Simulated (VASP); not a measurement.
# Ti2InC under strain, part 2 of 5

Aim: follow the pressure of Ti2InC through compression, expansion and shear. All runs use r2SCAN. Left out of this account: 1 further run (fields: a reference on another mesh). The start is a computed cell from the Materials Project.

VASP 6.6.1; r2SCAN; plane waves and PAW (Ti_sv, In_d, C).

Still holding for the runs below: Spin-orbit coupling is off here; with elements this heavy it splits and shifts levels by tenths of an eV or more.

So far, pressure (GPa): step 2 (bands, cell as listed) 0.0530.

### 3. Bands, volume times 1.04

The cell is expanded evenly, with fractional positions held.

File INCAR:

```
SYSTEM = Ti2InC
PREC = Accurate
ENCUT = 520
EDIFF = 1E-06
NELM = 100
ISMEAR = -1
SIGMA = 0.05
LREAL = .FALSE.
ALGO = Normal
METAGGA = R2SCAN
LASPH = .TRUE.
NBANDS = 62
LORBIT = 11
LWAVE = .FALSE.
LCHARG = .FALSE.
KPAR = 8
```

File POSCAR:

```
Ti2InC
1.0
    3.1768522988      0.0000000000      0.0000000000
   -1.5884261493      2.7512347948      0.0000000000
    0.0000000000      0.0000000000     14.3164623598
Ti In C
4 2 2
Direct
    0.6666666700      0.3333333300      0.5787604700
    0.6666666700      0.3333333300      0.9212395300
    0.3333333300      0.6666666700      0.0787604700
    0.3333333300      0.6666666700      0.4212395300
    0.6666666700      0.3333333300      0.2500000000
    0.3333333300      0.6666666700      0.7500000000
    0.0000000000      0.0000000000      0.5000000000
    0.0000000000      0.0000000000      0.0000000000
```

File KPOINTS:

```
Automatic mesh
0
Gamma
11 11 3
0 0 0
```

File KPOINTS_OPT:

```
Line mode
12
Line-mode
Reciprocal
  0.00000000   0.00000000   0.00000000 GAMMA
  0.50000000   0.00000000   0.00000000 M

  0.50000000   0.00000000   0.00000000 M
  0.33333333   0.33333333   0.00000000 K

  0.33333333   0.33333333   0.00000000 K
  0.00000000   0.00000000   0.00000000 GAMMA

  0.00000000   0.00000000   0.00000000 GAMMA
  0.00000000   0.00000000   0.50000000 A

  0.00000000   0.00000000   0.50000000 A
  0.50000000   0.00000000   0.50000000 L

  0.50000000   0.00000000   0.50000000 L
  0.33333333   0.33333333   0.50000000 H

  0.33333333   0.33333333   0.50000000 H
  0.00000000   0.00000000   0.50000000 A

  0.50000000   0.00000000   0.50000000 L
  0.50000000   0.00000000   0.00000000 M

  0.33333333   0.33333333   0.00000000 K
  0.33333333   0.33333333   0.50000000 H
```

The projector-augmented-wave data sets are Ti_sv, In_d and C (PBE family, release 64).

Launch:

```sh
$ mpirun -np 8 vasp_std
```

The program printed:

```text
[banner, memory and clock lines left out]
running    8 mpi-ranks, on    1 nodes
 distrk:  each k-point on    1 cores,    8 groups
 distr:  one band on    1 cores,    1 groups

 POSCAR found type information on POSCAR TiInC
 POSCAR found :  3 types and       8 ions
 [... a notice as in an earlier step ...]

 [... a notice as in an earlier step ...]

 LDA part: xc-table for (None), standard interpolation
 POSCAR, INCAR and KPOINTS ok, starting setup
 FFT: planning ... GRIDC
 FFT: planning ... GRID_SOFT
 FFT: planning ... GRID
 WAVECAR not read
 entering main loop
       N       E                     dE             d eps       ncg     rms          rms(c)
DAV:   1     0.106377226518E+04    0.10638E+04   -0.38608E+04  3968   0.181E+03
DAV:   2     0.352949639823E+02   -0.10285E+04   -0.98173E+03  3968   0.550E+02
DAV:   3    -0.131437617947E+03   -0.16673E+03   -0.15833E+03  4716   0.204E+02
DAV:   4    -0.155558893010E+03   -0.24121E+02   -0.23736E+02  6524   0.677E+01
DAV:   5    -0.157171021336E+03   -0.16121E+01   -0.16073E+01  6020   0.147E+01    0.310E+01
DAV:   6    -0.122307524368E+03    0.34863E+02   -0.61279E+01  5264   0.592E+01    0.848E+00
DAV:   7    -0.123061755310E+03   -0.75423E+00   -0.72308E+00  4756   0.134E+01    0.558E+00
DAV:   8    -0.123089951087E+03   -0.28196E-01   -0.75491E-01  5856   0.448E+00    0.253E+00
DAV:   9    -0.123115650659E+03   -0.25700E-01   -0.71956E-02  5524   0.136E+00    0.125E+00
DAV:  10    -0.123128643698E+03   -0.12993E-01   -0.35140E-02  5576   0.913E-01    0.258E-01
DAV:  11    -0.123129711571E+03   -0.10679E-02   -0.49421E-03  5904   0.350E-01    0.158E-01
DAV:  12    -0.123129824881E+03   -0.11331E-03   -0.55096E-04  6064   0.112E-01    0.890E-02
DAV:  13    -0.123129740851E+03    0.84030E-04   -0.13046E-04  5210   0.614E-02    0.238E-02
DAV:  14    -0.123129747913E+03   -0.70622E-05   -0.12203E-05  5338   0.209E-02    0.692E-03
DAV:  15    -0.123129750762E+03   -0.28489E-05   -0.24801E-06  3586   0.103E-02    0.481E-03
DAV:  16    -0.123129750960E+03   -0.19792E-06   -0.36074E-07  2374   0.548E-03
   1 F= -.12312975E+03 E0= -.12311888E+03  d E =-.217495E-01
 Start KPOINTS_OPT (optional k-point list driver)
k-point batch [1-32\108]
       N       E                     dE             ncg
DAV:   1     0.588714514171E+04   -0.70067E+05     3976
DAV:   2    -0.264597612653E+05   -0.32347E+05     3968
DAV:   3    -0.316318769078E+05   -0.51721E+04     4620
DAV:   4    -0.323818761207E+05   -0.75000E+03     6136
DAV:   5    -0.324354377150E+05   -0.53562E+02     5940
DAV:   6    -0.324375087148E+05   -0.20710E+01     6206
DAV:   7    -0.324375762847E+05   -0.67570E-01     6046
DAV:   8    -0.324375792633E+05   -0.29786E-02     6048
DAV:   9    -0.324375794418E+05   -0.17845E-03     5376
DAV:  10    -0.324375794473E+05   -0.54737E-05     3954
DAV:  11    -0.324375794478E+05   -0.56101E-06     2840
[...]
k-point batch [97-108\108]
       N       E                     dE             ncg
DAV:   1     0.468969003352E+05   -0.38895E+05     1494
DAV:   2     0.349663327262E+05   -0.11931E+05     1494
DAV:   3     0.330529806620E+05   -0.19134E+04     1684
DAV:   4     0.327817864542E+05   -0.27119E+03     2290
DAV:   5     0.327569614010E+05   -0.24825E+02     2322
DAV:   6     0.327557982418E+05   -0.11632E+01     2384
DAV:   7     0.327557595630E+05   -0.38679E-01     2312
DAV:   8     0.327557578429E+05   -0.17201E-02     2304
DAV:   9     0.327557577466E+05   -0.96276E-04     2098
DAV:  10     0.327557577425E+05   -0.40716E-05     1616
DAV:  11     0.327557577422E+05   -0.31307E-06     1140
```

Run time: 2.5 min. Hardware: 8 MPI ranks of Intel Xeon 6975P-C (Granite Rapids), shared host; peak memory 4.2 GiB.

Parts of OUTCAR (step 3):

```text
  LATTYP: Found a hexagonal cell.
 ALAT       =     3.1768522988
 C/A-ratio  =     4.5064929097

 Found     32 irreducible k-points:

   ENCUT  =  520.0 eV  38.22 Ry    6.18 a.u.   5.91  5.91 26.62*2*pi/ulx,y,z

   NELECT =      82.0000    total number of electrons

 E-fermi :   8.5559

 k-point     1 :       0.0000    0.0000    0.0000
  band No.  band energies     occupation
    ...
     34       5.8103      2.00000
     35       5.8103      2.00000
     36       5.8240      2.00000
     37       5.8240      2.00000
     38       6.6183      2.00000
     39       9.2185      0.00000
     40       9.2648      0.00000
     41       9.2648      0.00000
     42       9.2652      0.00000
     43       9.2652      0.00000
    ...

 k-point     2 :       0.0909    0.0000    0.0000
  band No.  band energies     occupation
    ...
     34       5.6180      2.00000
     35       5.8315      2.00000
     36       5.8434      2.00000
     37       6.1895      2.00000
     38       6.6850      2.00000
     39       9.0556      0.00009
     40       9.0819      0.00005
     41       9.1953      0.00001
     42       9.3465      0.00000
     43       9.3531      0.00000
    ...

  Total       -4.4473382     -4.4473382     -4.3534848     -0.0000000      0.0000000      0.0000000
  in kB      -56.9443112    -56.9443112    -55.7426002     -0.0000000      0.0000000      0.0000000
  external PRESSURE =     -56.5437408 kB  Pullay stress =       0.0000000 kB

  energy-cutoff  :      520.00
  volume of cell :      125.13
      direct lattice vectors                 reciprocal lattice vectors
     3.176852299  0.000000000  0.000000000     0.314776989  0.181736579  0.000000000
    -1.588426149  2.751234795  0.000000000     0.000000000  0.363473158  0.000000000
     0.000000000  0.000000000 14.316462360     0.000000000  0.000000000  0.069849658

 POSITION                                       TOTAL-FORCE (eV/Angst)
 -----------------------------------------------------------------------------------
      1.58843      0.91708      8.28580         0.000000     -0.000000     -0.349214
      1.58843      0.91708     13.18889         0.000000      0.000000      0.349214
     -0.00000      1.83416      1.12757        -0.000000     -0.000000     -0.349214
     -0.00000      1.83416      6.03066        -0.000000      0.000000      0.349214
      1.58843      0.91708      3.57912         0.000000     -0.000000      0.000000
     -0.00000      1.83416     10.73735        -0.000000      0.000000      0.000000
      0.00000      0.00000      7.15823         0.000000      0.000000      0.000000
      0.00000      0.00000      0.00000         0.000000      0.000000      0.000000
 -----------------------------------------------------------------------------------
    total drift:                               -0.000023      0.000013     -0.000000

  FREE ENERGIE OF THE ION-ELECTRON SYSTEM (eV)
  ---------------------------------------------------
  free  energy   TOTEN  =      -123.1297509596 eV

  energy  without entropy=     -123.1080014374  energy(sigma->0) =     -123.11887620

 total charge
# of ion       s       p       d       tot
------------------------------------------
    1        2.181   6.178   1.861  10.220
    2        2.181   6.178   1.861  10.220
    3        2.181   6.178   1.861  10.220
    4        2.181   6.178   1.861  10.220
    5        0.901   0.809   9.841  11.551
    6        0.901   0.809   9.841  11.551
    7        0.898   1.519   0.000   2.417
    8        0.898   1.519   0.000   2.417
--------------------------------------------------
tot         12.324  29.368  27.127  68.818

[... 4 parts as in an earlier step ...]

[... 7 further parts left out ...]
```

Numbers from this step:

```yaml
scf_cycles: 16
free_energy_toten: -123.1298 eV
energy_at_zero_smearing: -123.1189 eV
fermi_energy: 8.556 eV
pressure: -5.654 GPa
```

Electronic bands along the path, in eV, zero at the Fermi level; # counts the bands kept:

| point | #11 | #12 | #13 | #14 | #15 | #16 | #17 | #18 |
| --- | --- | --- | --- | --- | --- | --- | --- | --- |
| Γ | 0.66 | 0.71 | 0.71 | 0.71 | 0.71 | 0.79 | 1.54 | 1.54 |
| 0.45 of the way | -0.34 | -0.31 | 0.41 | 0.65 | 0.96 | 1.10 | 1.17 | 1.38 |
| M | -1.35 | -1.25 | -1.00 | -0.98 | 1.75 | 1.96 | 1.99 | 2.22 |
| 0.55 of the way | -1.16 | -0.95 | -0.81 | -0.47 | 0.78 | 1.39 | 1.67 | 1.67 |
| K | -1.12 | -0.99 | -0.98 | -0.98 | -0.10 | 1.17 | 1.35 | 1.35 |
| 0.45 of the way | -0.72 | -0.29 | 0.06 | 0.35 | 0.35 | 1.10 | 1.36 | 1.96 |
| Γ | 0.66 | 0.71 | 0.71 | 0.71 | 0.71 | 0.79 | 1.54 | 1.54 |
| 0.55 of the way | 0.69 | 0.71 | 0.71 | 0.71 | 0.71 | 0.77 | 1.55 | 1.55 |
| A | 0.71 | 0.71 | 0.71 | 0.71 | 0.74 | 0.74 | 1.57 | 1.57 |
| 0.55 of the way | -0.61 | -0.61 | 0.27 | 0.27 | 1.28 | 1.28 | 1.29 | 1.29 |
| L | -1.30 | -1.30 | -0.99 | -0.99 | 1.88 | 1.88 | 2.07 | 2.07 |
| 0.45 of the way | -1.13 | -1.13 | -0.69 | -0.69 | 1.25 | 1.25 | 1.72 | 1.72 |
| H | -1.19 | -1.19 | -0.90 | -0.90 | 0.51 | 0.51 | 1.21 | 1.21 |
| 0.55 of the way | -0.42 | -0.42 | 0.40 | 0.40 | 0.79 | 0.79 | 1.53 | 1.53 |
| A | 0.71 | 0.71 | 0.71 | 0.71 | 0.74 | 0.74 | 1.57 | 1.57 |
| jump to L | -1.30 | -1.30 | -0.99 | -0.99 | 1.88 | 1.88 | 2.07 | 2.07 |
| 0.45 of the way | -1.33 | -1.27 | -1.00 | -0.98 | 1.79 | 1.95 | 2.00 | 2.16 |
| M | -1.35 | -1.25 | -1.00 | -0.98 | 1.75 | 1.96 | 1.99 | 2.22 |
| jump to K | -1.12 | -0.99 | -0.98 | -0.98 | -0.10 | 1.17 | 1.35 | 1.35 |
| 0.45 of the way | -1.16 | -1.12 | -0.94 | -0.94 | 0.07 | 0.97 | 1.28 | 1.28 |
| H | -1.19 | -1.19 | -0.90 | -0.90 | 0.51 | 0.51 | 1.21 | 1.21 |

Of the projections kept (Ti, In, C), the largest for each band there; the rest of the weight can lie on other orbitals:

| point | #11 | #12 | #13 | #14 | #15 | #16 | #17 | #18 |
| --- | --- | --- | --- | --- | --- | --- | --- | --- |
| Γ | Ti 0.98 | Ti 1.00 | Ti 1.00 | Ti 1.00 | Ti 1.00 | Ti 0.99 | Ti 0.99 | Ti 0.99 |
| M | Ti 0.94 | Ti 0.99 | Ti 0.69 | Ti 0.76 | Ti 0.90 | Ti 0.96 | Ti 0.92 | Ti 0.99 |
| K | In 0.68 | In 0.45 | Ti 0.79 | Ti 0.79 | Ti 0.97 | Ti 0.93 | Ti 0.80 | Ti 0.80 |
| Γ | Ti 0.98 | Ti 1.00 | Ti 1.00 | Ti 1.00 | Ti 1.00 | Ti 0.99 | Ti 0.99 | Ti 0.99 |
| A | Ti 1.00 | Ti 1.00 | Ti 1.00 | Ti 1.00 | Ti 0.99 | Ti 0.99 | Ti 0.99 | Ti 0.99 |
| L | Ti 0.96 | Ti 0.96 | Ti 0.74 | Ti 0.74 | Ti 0.91 | Ti 0.91 | Ti 0.97 | Ti 0.97 |

Force by atom:

| atom | x (eV/Å) | y (eV/Å) | z (eV/Å) | size |
| --- | --- | --- | --- | --- |
| Ti1 | 0.000 | 0.000 | -0.349 | 0.349 |
| Ti2 | 0.000 | 0.000 | 0.349 | 0.349 |
| Ti3 | 0.000 | 0.000 | -0.349 | 0.349 |
| Ti4 | 0.000 | 0.000 | 0.349 | 0.349 |
| In5 | 0.000 | 0.000 | 0.000 | 0.000 |
| In6 | 0.000 | 0.000 | 0.000 | 0.000 |
| C7 | 0.000 | 0.000 | 0.000 | 0.000 |
| C8 | 0.000 | 0.000 | 0.000 | 0.000 |

 The pressure is -5.65 GPa.

Between step 2 and this run (cell volume +4.0 %) the value for the pressure moves from 0.0530 GPa to -5.65 GPa.

(Part 2 of 5 ends here.)

[Lines on the potential files, build, host, timing and source positions are cut from VASP's logs without a mark.]

[Logs are printed without paths, hosts, clocks, repeated set-up lines and the standing remarks that a program may print on its own settings, such as how far it seeks lower states.]

[Hosts, paths, dates, database ids (printed as entryN), source tags and the programs' standing remarks are cut or masked in the printed files.]

[A measured line is paired with the nearest computed mode of its activity, which favours agreement.]

[In band tables of VASP the shares of atoms and orbitals are scaled to a sum of 1 inside the atoms' spheres.]
